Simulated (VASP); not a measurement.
TlF (strained database structure): one r²SCAN single-point calculation in two programs

```
CELL_PARAMETERS angstrom
0.00000 2.82995 2.75636
2.75636 0.00000 2.75636
2.75636 2.82995 0.00000
ATOMIC_POSITIONS crystal
Tl 0.00000 0.00000 0.00000
F 0.50000 0.50000 0.50000
```

Datasets and cutoffs are each program's own. VASP's cell holds 20 valence electrons and the unnamed code's 20. The unnamed code's stress includes a Pulay correction; VASP's doesn't.

Cutoffs: 520 eV in VASP, 500 eV in the unnamed code. k meshes: 8×8×8 and 8×8×8.

|  | VASP | unnamed code |
| --- | --- | --- |
| gap between bands v and c | 2.36 eV | 2.36 eV |
| least direct gap | 2.36 eV | 2.36 eV |
| pressure | 0.0 GPa | 0.2 GPa |

Band v is the last that the valence electrons fill when counted band by band, and c is the next. Levels in eV from the top of v, the unnamed code:

| point | v−1 | v | c | c+1 |
| --- | --- | --- | --- | --- |
| Γ | -2.74 | -2.67 | 10.18 | 10.56 |
| X | -3.04 | -2.45 | 4.09 | 7.77 |
| K | -2.80 | -1.08 | 4.75 | 4.98 |
| L | -2.45 | 0.00 | 2.36 | 7.81 |
| W | -3.31 | -0.81 | 4.94 | 5.22 |

VASP:

```csv
point,v−1,v,c,c+1
Γ,-2.73,-2.66,10.18,10.56
X,-3.03,-2.47,4.10,7.77
K,-2.79,-1.09,4.75,4.98
L,-2.43,0.00,2.36,7.81
W,-3.30,-0.81,4.95,5.23
```

The r2SCAN single point behind this (2 atoms in its input) took 2.4 min on one MPI rank of Intel Xeon Platinum 8488C. Launch command: `mpirun -np 1 vasp_std`. The host was shared with other jobs, which can slow a run.
